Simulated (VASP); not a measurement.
# TaRu (Cmmm) in VASP: notebook, part 2 of 2

VASP 6.6.1.

### 4 Single point, r2SCAN (strain -0.080 along x and y, +0.040 along z)

Input file POSCAR:

```
TaRu
1.0
    1.5217922400     -2.1542839600      0.0000000000
    1.5217922400      2.1542839600      0.0000000000
    0.0000000000      0.0000000000      4.3289199200
Ta Ru
1 1
Direct
    0.5000000000      0.5000000000      0.5000000000
    0.0000000000      0.0000000000      0.0000000000
```

Input file INCAR.step1:

```
PREC = Accurate ; ENCUT = 520
ISMEAR = 0 ; SIGMA = 0.15
LREAL = False ; LASPH = True
NELM = 80 ; NBANDS = 20
GGA = PE ; ALGO = Normal
EDIFF = 1E-4 ; LWAVE = True
LCHARG = False
```

Input file INCAR.step2:

```
PREC = Accurate ; ENCUT = 520
EDIFF = 1E-6 ; ISMEAR = 0
SIGMA = 0.15 ; LREAL = False
LASPH = True ; NELM = 80
ALGO = Normal ; ISIF = 2
LWAVE = False ; LCHARG = False
METAGGA = R2SCAN ; LMIXTAU = True
NBANDS = 20 ; ISTART = 1
```

Input file KPOINTS:

```
Automatic mesh
0
Gamma
  18 18 12
```

Potentials or basis: VASP PAW PBE potentials, release 64 (Ta_pv, Ru_pv).

Run with:

```
> cat potpaw_PBE.64/Ta_pv/POTCAR potpaw_PBE.64/Ru_pv/POTCAR > POTCAR
> cp INCAR.step1 INCAR
> mpirun -np 1 vasp_std > vasp.out
> cp INCAR.step2 INCAR
> mpirun -np 1 vasp_std > vasp.out
```

OUTCAR:

```text
PREC = Accurate
   ENCUT = 520
   EDIFF = 1E-6
   ISMEAR = 0
   LREAL = False
   LASPH = True
   NELM = 80
   ISIF = 2
   METAGGA = R2SCAN
   ISTART = 1

 ion  position               nearest neighbor table
   1  0.500  0.500  0.500-   2 2.65   2 2.65   2 2.65   2 2.65   2 3.05   2 3.05   2 3.05   2 3.05

   2  0.000  0.000  0.000-   1 2.65   1 2.65   1 2.65   1 2.65   1 3.05   1 3.05   1 3.05   1 3.05

  LATTYP: Found a base centered orthorhombic cell.
 ALAT       =     3.0435844800
 B/A-ratio  =     1.4156229105
 C/A-ratio  =     1.4223097629

  Lattice vectors:

 A1 = (   1.5217922400,  -2.1542839600,   0.0000000000)
 A2 = (   1.5217922400,   2.1542839600,   0.0000000000)
 A3 = (   0.0000000000,   0.0000000000,   4.3289199200)

Analysis of symmetry for initial positions (statically):
=====================================================================
 Subroutine PRICEL returns:
 Original cell was already a primitive cell.

 Routine SETGRP: Setting up the symmetry group for a
 base centered orthorhombic supercell.

 Subroutine GETGRP returns: Found  8 space group operations
 (whereof  8 operations were pure point group operations)
 out of a pool of  8 trial point group operations.

The static configuration has the point symmetry D_2h.

Analysis of symmetry for dynamics (positions and initial velocities):
=====================================================================
 Subroutine PRICEL returns:
 Original cell was already a primitive cell.

 Routine SETGRP: Setting up the symmetry group for a
 base centered orthorhombic supercell.

 Subroutine GETGRP returns: Found  8 space group operations
 (whereof  8 operations were pure point group operations)
 out of a pool of  8 trial point group operations.

The dynamic configuration has the point symmetry D_2h.

 Subroutine INISYM returns: Found  8 space group operations
 (whereof  8 operations are pure point group operations),
 and found     1 'primitive' translations

----------------------------------------------------------------------------------------

                                     Primitive cell

  volume of cell :      28.3836

  direct lattice vectors                    reciprocal lattice vectors
     1.521792240 -2.154283960  0.000000000     0.328559962 -0.232095680  0.000000000
     1.521792240  2.154283960  0.000000000     0.328559962  0.232095680  0.000000000
     0.000000000  0.000000000  4.328919920     0.000000000  0.000000000  0.231004504

  length of vectors
     2.637572938  2.637572938  4.328919920     0.402268633  0.402268633  0.231004504

  position of ions in fractional coordinates (direct lattice)
     0.500000000  0.500000000  0.500000000
     0.000000000  0.000000000  0.000000000

  ion indices of the primitive-cell ions
   primitive index   ion index
                 1           1
                 2           2

----------------------------------------------------------------------------------------

 KPOINTS: Automatic mesh

Automatic generation of k-mesh.
 Grid dimensions read from file:
 generate k-points for:   18   18   12

 Generating k-lattice:

  Cartesian coordinates                     Fractional coordinates (reciprocal lattice)
     0.018253331 -0.012894204  0.000000000     0.055555556  0.000000000  0.000000000
     0.018253331  0.012894204  0.000000000     0.000000000  0.055555556  0.000000000
     0.000000000  0.000000000  0.019250375     0.000000000  0.000000000  0.083333333

  Length of vectors
     0.022348257  0.022348257  0.019250375

  Shift w.r.t. Gamma in fractional coordinates (k-lattice)
     0.000000000  0.000000000  0.000000000

 Subroutine IBZKPT returns following result:
 ===========================================

 Found    637 irreducible k-points:

 Following reciprocal coordinates:
            Coordinates               Weight
  0.000000  0.000000  0.000000      1.000000
  0.055556 -0.000000  0.000000      4.000000
  0.111111 -0.000000  0.000000      4.000000
  0.166667 -0.000000  0.000000      4.000000
  0.222222 -0.000000  0.000000      4.000000
  0.277778  0.000000  0.000000      4.000000
[... 16 lines left out ...]
 -0.277778  0.055556  0.000000      4.000000
 -0.222222  0.055556  0.000000      4.000000
 [... further k-points ...]
   k-points           NKPTS =    637   k-points in BZ     NKDIM =    637   number of bands    NBANDS=     20
   number of dos      NEDOS =    301   number of ions     NIONS =      2
   total plane-waves  NPLWV =  12800
   dimension x,y,z NGX =    20 NGY =   20 NGZ =   32
   dimension x,y,z NGXF=    40 NGYF=   40 NGZF=   64
   ions per type =               1   1
   NGX,Y,Z   is equivalent  to a cutoff of  12.61, 12.61, 12.29 a.u.
   NGXF,Y,Z  is equivalent  to a cutoff of  25.21, 25.21, 24.58 a.u.
 SYSTEM =  unknown system
   PREC   = accura    normal or accurate (medium, high low for compatibility)
   ISTART =      1    job   : 0-new  1-cont  2-samecut
   ICHARG =      0    charge: 1-file 2-atom 10-const
   ISPIN  =      1    spin polarized calculation?
   LNONCOLLINEAR =      F non collinear calculations
   LSORBIT =      F    spin-orbit coupling
   LASPH  =      T    aspherical Exc in radial PAW
   ENCUT  =  520.0 eV  38.22 Ry    6.18 a.u.   4.90  4.90  8.05*2*pi/ulx,y,z
   NELM   =     80;   NELMIN=  2; NELMDL=  0     # of ELM steps
   EDIFF  = 0.1E-05   stopping-criterion for ELM
   LREAL  =      F    real-space projection
   EDIFFG = 0.1E-04   stopping-criterion for IOM
   NSW    =      0    number of steps for IOM
   IBRION =     -1    ionic relax: 0-MD 1-quasi-New 2-CG
   NFREE  =      0    steps in history (QN), initial steepest desc. (CG)
   ISIF   =      2    stress and relaxation
   ISYM   =      2    0-nonsym 1-usesym 2-fastsym
   POTIM  = 0.5000    time-step for ionic-motion
   TEBEG  =    0.0;   TEEND  =   0.0 temperature during run
   PSTRESS=    0.0 pullay stress
   NELECT =      25.0000    total number of electrons
   NUPDOWN=      -1.0000    fix difference up-down
   EMIN   =  10.00;   EMAX   =-10.00  energy-range for DOS
   EFERMI =   0.00;   METHOD = LEGACY
   ISMEAR =     0;   SIGMA  =   0.15  broadening in eV -4-tet -1-fermi 0-gaus
   EFERMI_NEDOS =   21; number of points for ismear=-14 and -15
   IALGO  =     38    algorithm
   IMIX   =      4    mixing-type and parameters
     AMIX     =   0.40;   BMIX     =  1.00
     AMIX_MAG =   1.60;   BMIX_MAG =  1.00
  volume/ion in A,a.u.               =      14.19        95.77
  Fermi-wavevector in a.u.,A,eV,Ry     =   1.569274  2.965499 33.506007  2.462622
  Thomas-Fermi vector in A             =   2.671181
   LORBIT       =      0    0 simple, 1 ext, 2 COOP (PROOUT), +10 PAW based schemes
   METAGGA = R2SCAN    functional components
   LHFCALC =     F    Hartree Fock is set to
   AEXX    =    0.0000 exact exchange contribution
   IVDW    =     0    specifies the selected vdW correction
   LEPSILON=     F    determine dielectric tensor
   LRPA    =     F    only Hartree local field effects (RPA)
 non-spin polarized calculation
 Gauss-broadening in eV      SIGMA  =   0.15
  energy-cutoff  :      520.00
  volume of cell :       28.38
 maximum number of plane-waves:       788
   NGX =  9   NGY =  9   NGZ = 17

 number of electron      25.0000000 magnetization

 Free energy of the ion-electron system (eV)
  ---------------------------------------------------
  ext. energy  EPLUGINS =         0.00000000
  ---------------------------------------------------
  free energy    TOTEN  =       -73.88784288 eV

  energy without entropy =      -73.86407857  energy(sigma->0) =      -73.87596072

 E-fermi :  10.2337     XC(G=0): -15.1746

 val. band max:       10.2335686342   @ k =  -0.4444   0.4444   0.2500
 cond. band min:      10.2348748133   @ k =   0.4444   0.1667   0.0833
 fundamental gap:      0.0013061791
 Fermi energy:        10.2336633790

 k-point     1 :       0.0000    0.0000    0.0000
  band No.  band energies     occupation
      1     -34.2079      2.00000
      2     -33.8675      2.00000
      3     -33.5944      2.00000
      4     -25.2601      2.00000
      5     -24.3805      2.00000
      6     -24.0641      2.00000
[... 12 lines left out ...]
     19      18.9942      0.00000
     20      22.0719      0.00000
[... 507 lines left out ...]
 k-point    24 :      -0.2222    0.0556    0.0000
  band No.  band energies     occupation
      1     -34.1540      2.00000
      2     -34.0703      2.00000
      3     -33.7179      2.00000
      4     -25.1900      2.00000
      5     -25.0149      2.00000
      6     -24.2617      2.00000
[... 12 lines left out ...]
     19      19.1929      0.00000
     20      22.1601      0.00000

 [... further k-points ...]

------------------------ aborting loop because EDIFF is reached ----------------------------------------

  FORCE on cell =-STRESS in cart. coord.  units (eV):
  Direction    XX          YY          ZZ          XY          YZ          ZX
  --------------------------------------------------------------------------------------
  -------------------------------------------------------------------------------------
  Total        6.0108480      8.3059876      3.4614008      0.0000000      0.0000000      0.0000000
  in kB      339.2957870    468.8500877    195.3865249      0.0000000      0.0000000      0.0000000
  external PRESSURE =     334.5107999 kB  Pullay stress =       0.0000000 kB

 VOLUME and BASIS-vectors are now :
 -----------------------------------------------------------------------------
  energy-cutoff  :      520.00
  volume of cell :       28.38
      direct lattice vectors                 reciprocal lattice vectors
     1.521792240 -2.154283960  0.000000000     0.328559962 -0.232095680  0.000000000
     1.521792240  2.154283960  0.000000000     0.328559962  0.232095680  0.000000000
     0.000000000  0.000000000  4.328919920     0.000000000  0.000000000  0.231004504

 POSITION                                       TOTAL-FORCE (eV/Angst)
 -----------------------------------------------------------------------------------
      1.52179      0.00000      2.16446        -0.000000      0.000000      0.000000
      0.00000      0.00000      0.00000         0.000000      0.000000      0.000000
 -----------------------------------------------------------------------------------
    total drift:                                0.000000      0.000000      0.000000

  FREE ENERGIE OF THE ION-ELECTRON SYSTEM (eV)
  ---------------------------------------------------
  free  energy   TOTEN  =       -73.8878428799 eV

  energy  without entropy=      -73.8640785658  energy(sigma->0) =      -73.87596072
```

OUTCAR.step1:

```text
PREC = Accurate
   ENCUT = 520
   ISMEAR = 0
   LREAL = False
   LASPH = True
[... 776 lines left out ...]
      1.52179      0.00000      2.16446         0.000000      0.000000      0.000000
      0.00000      0.00000      0.00000         0.000000     -0.000000      0.000000
 -----------------------------------------------------------------------------------
    total drift:                                0.000000      0.000000      0.000000

  FREE ENERGIE OF THE ION-ELECTRON SYSTEM (eV)
  ---------------------------------------------------
  free  energy   TOTEN  =       -20.8100455971 eV

  energy  without entropy=      -20.7847096466  energy(sigma->0) =      -20.79737762
```

Run time: 8.9 min. Hardware: 1 thread of AMD EPYC 9R45 (Zen 5), shared host; peak memory 0.41 GiB.

What came out:

```
Free energy            : -73.8878 eV
Pressure               : 33.5 GPa
Band gap on the k mesh : zero (an odd number of electrons rules out a gap without spin polarisation)
```

Levels at points of the mesh, in eV from the Fermi level:
```
           k point  band 8  band 9  band 10  band 11  band 12  band 13  band 14  band 15  band 16  band 17
(0.00, 0.00, 0.00)   -6.50   -4.39    -2.17    -1.93    -1.16     0.03     0.24     1.49     4.20     5.33
(0.50, 0.00, 0.00)   -4.65   -4.26    -3.02    -2.78    -1.67    -0.57     0.56     4.06     5.15     5.85
(0.50, 0.50, 0.00)   -6.52   -6.49    -4.29     1.27     1.53     2.10     2.76     5.06     5.09     8.76
(0.00, 0.00, 0.50)   -6.37   -3.99    -2.86    -1.83    -1.04    -0.87    -0.66    -0.05     3.66     3.69
(0.50, 0.00, 0.50)   -6.43   -4.56    -3.80     0.32     0.32     1.15     2.01     3.07     5.17     5.26
(0.50, 0.50, 0.50)   -5.02   -4.53    -3.56    -2.43    -1.37     0.57     1.92     2.11     8.48     8.75
```

Caveat: the cell differs from its parent crystal (strain -0.080 along x and y, +0.040 along z); the cell stands under pressure; an empty level that is flat over the whole mesh marks a ghost state of the potentials, not a band; the PAW data sets were made with another functional, which shifts forces and pressure a little; spin-orbit coupling is left out, which moves the levels of the heavy elements.

### 5 Summary

| cell | gap on the mesh (eV) | pressure (GPa) |
| --- | --- | --- |
| a = 2.867, b = 2.867, c = 4.495 Å, angles 90.0, 90.0, 109.5°, 2 atoms | none | -21.0 |
| a = 2.638, b = 2.638, c = 4.162 Å, angles 90.0, 90.0, 109.5°, 2 atoms | none | 50.6 |
| a = 2.638, b = 2.638, c = 4.329 Å, angles 90.0, 90.0, 109.5°, 2 atoms | none | 33.5 |

Alike in all rows: task single point; level r2SCAN; potentials or basis VASP PAW PBE potentials, release 64 (Ta_pv, Ru_pv); no spin polarisation; k mesh 18 × 18 × 12; cutoff (eV) 520; smearing gaussian 0.15 eV.

Caveats: the PAW data sets were made with another functional, which shifts forces and pressure a little; spin-orbit coupling is left out, which moves the levels of the heavy elements; the cell stands under pressure (at least some runs); an empty level that is flat over the whole mesh marks a ghost state of the potentials, not a band (at least some runs); the cell stands under tension (at least some runs).

Total energies depend on the potentials used, so only differences within one code and one set of settings carry meaning.
